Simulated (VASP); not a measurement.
## TiTeS under changes of volume

One of the cells (24.950 Å³/atom); the others are scaled copies at fixed shape and fractional positions:

```
CELL_PARAMETERS angstrom
3.62737 0.00000 0.00000
-1.81368 3.14139 0.00000
0.00000 0.00000 6.56880
ATOMIC_POSITIONS crystal
Te 0.00000 0.00000 0.74701
Ti 0.33333 0.66667 0.03327
S 0.66667 0.33333 0.21972
```

The cell comes from a database or a generator and needn't be the stable form of this composition.

| Item | Value |
| --- | --- |
| Program | VASP 6.6.1 |
| Functional | PBE |
| Potentials or basis | VASP PAW PBE potentials, release 64 (Te, Ti_sv, S) |
| Cutoff | 520 eV |
| k mesh | 9 × 9 × 4 |
| Occupations | fermi-dirac, width 0.05 eV |
| Spin | no spin polarisation |

| volume (Å³/atom) | energy over the lowest point (meV/atom) | pressure (GPa) | largest force (eV/Å) |
| --- | --- | --- | --- |
| 22.994 | 26.12 | 5.6 | 0.825 |
| 23.483 | 11.87 | 3.7 | 0.590 |
| 23.972 | ? | ? | ? |
| 24.950 | 0.00 | -0.9 | 0.167 |
| 25.440 | 4.73 | -2.2 | 0.341 |
| 25.929 | 13.11 | -3.3 | 0.502 |

**Question.** What does the run at 23.972 Å³/atom give?

**Answer.** Energy over the lowest point 3.11 meV/atom; pressure 2.0 GPa; largest force 0.371 eV/Å.

Worked out: A Birch-Murnaghan fit of order 3 (a polynomial in V^(-2/3)) to the other rows has its minimum at 24.63 Å³/atom with B0 = V·E''(V) = 71 GPa and B' = 4.1 at fixed shape and positions, which overstates the stiffness. It gives 3.12 meV/atom at 23.972 Å³/atom, against the run's 3.11, and -dE/dV = 2.0 GPa, against 2.0.

Energies are extrapolated to zero smearing.

Caveats: this functional lacks dispersion, which binds the layers, so the pressure and a relaxed spacing across them are unreliable.

Timing: 6 timed runs behind this (PBE equation of state; inputs of 3 atoms) needed 39 to 64 s of wall time each (median 45 s), on one MPI rank of Intel Xeon 6975P-C (Granite Rapids). Launch command: `mpirun -np 1 vasp_std > vasp.out`. The hosts were shared, so the times are rough.
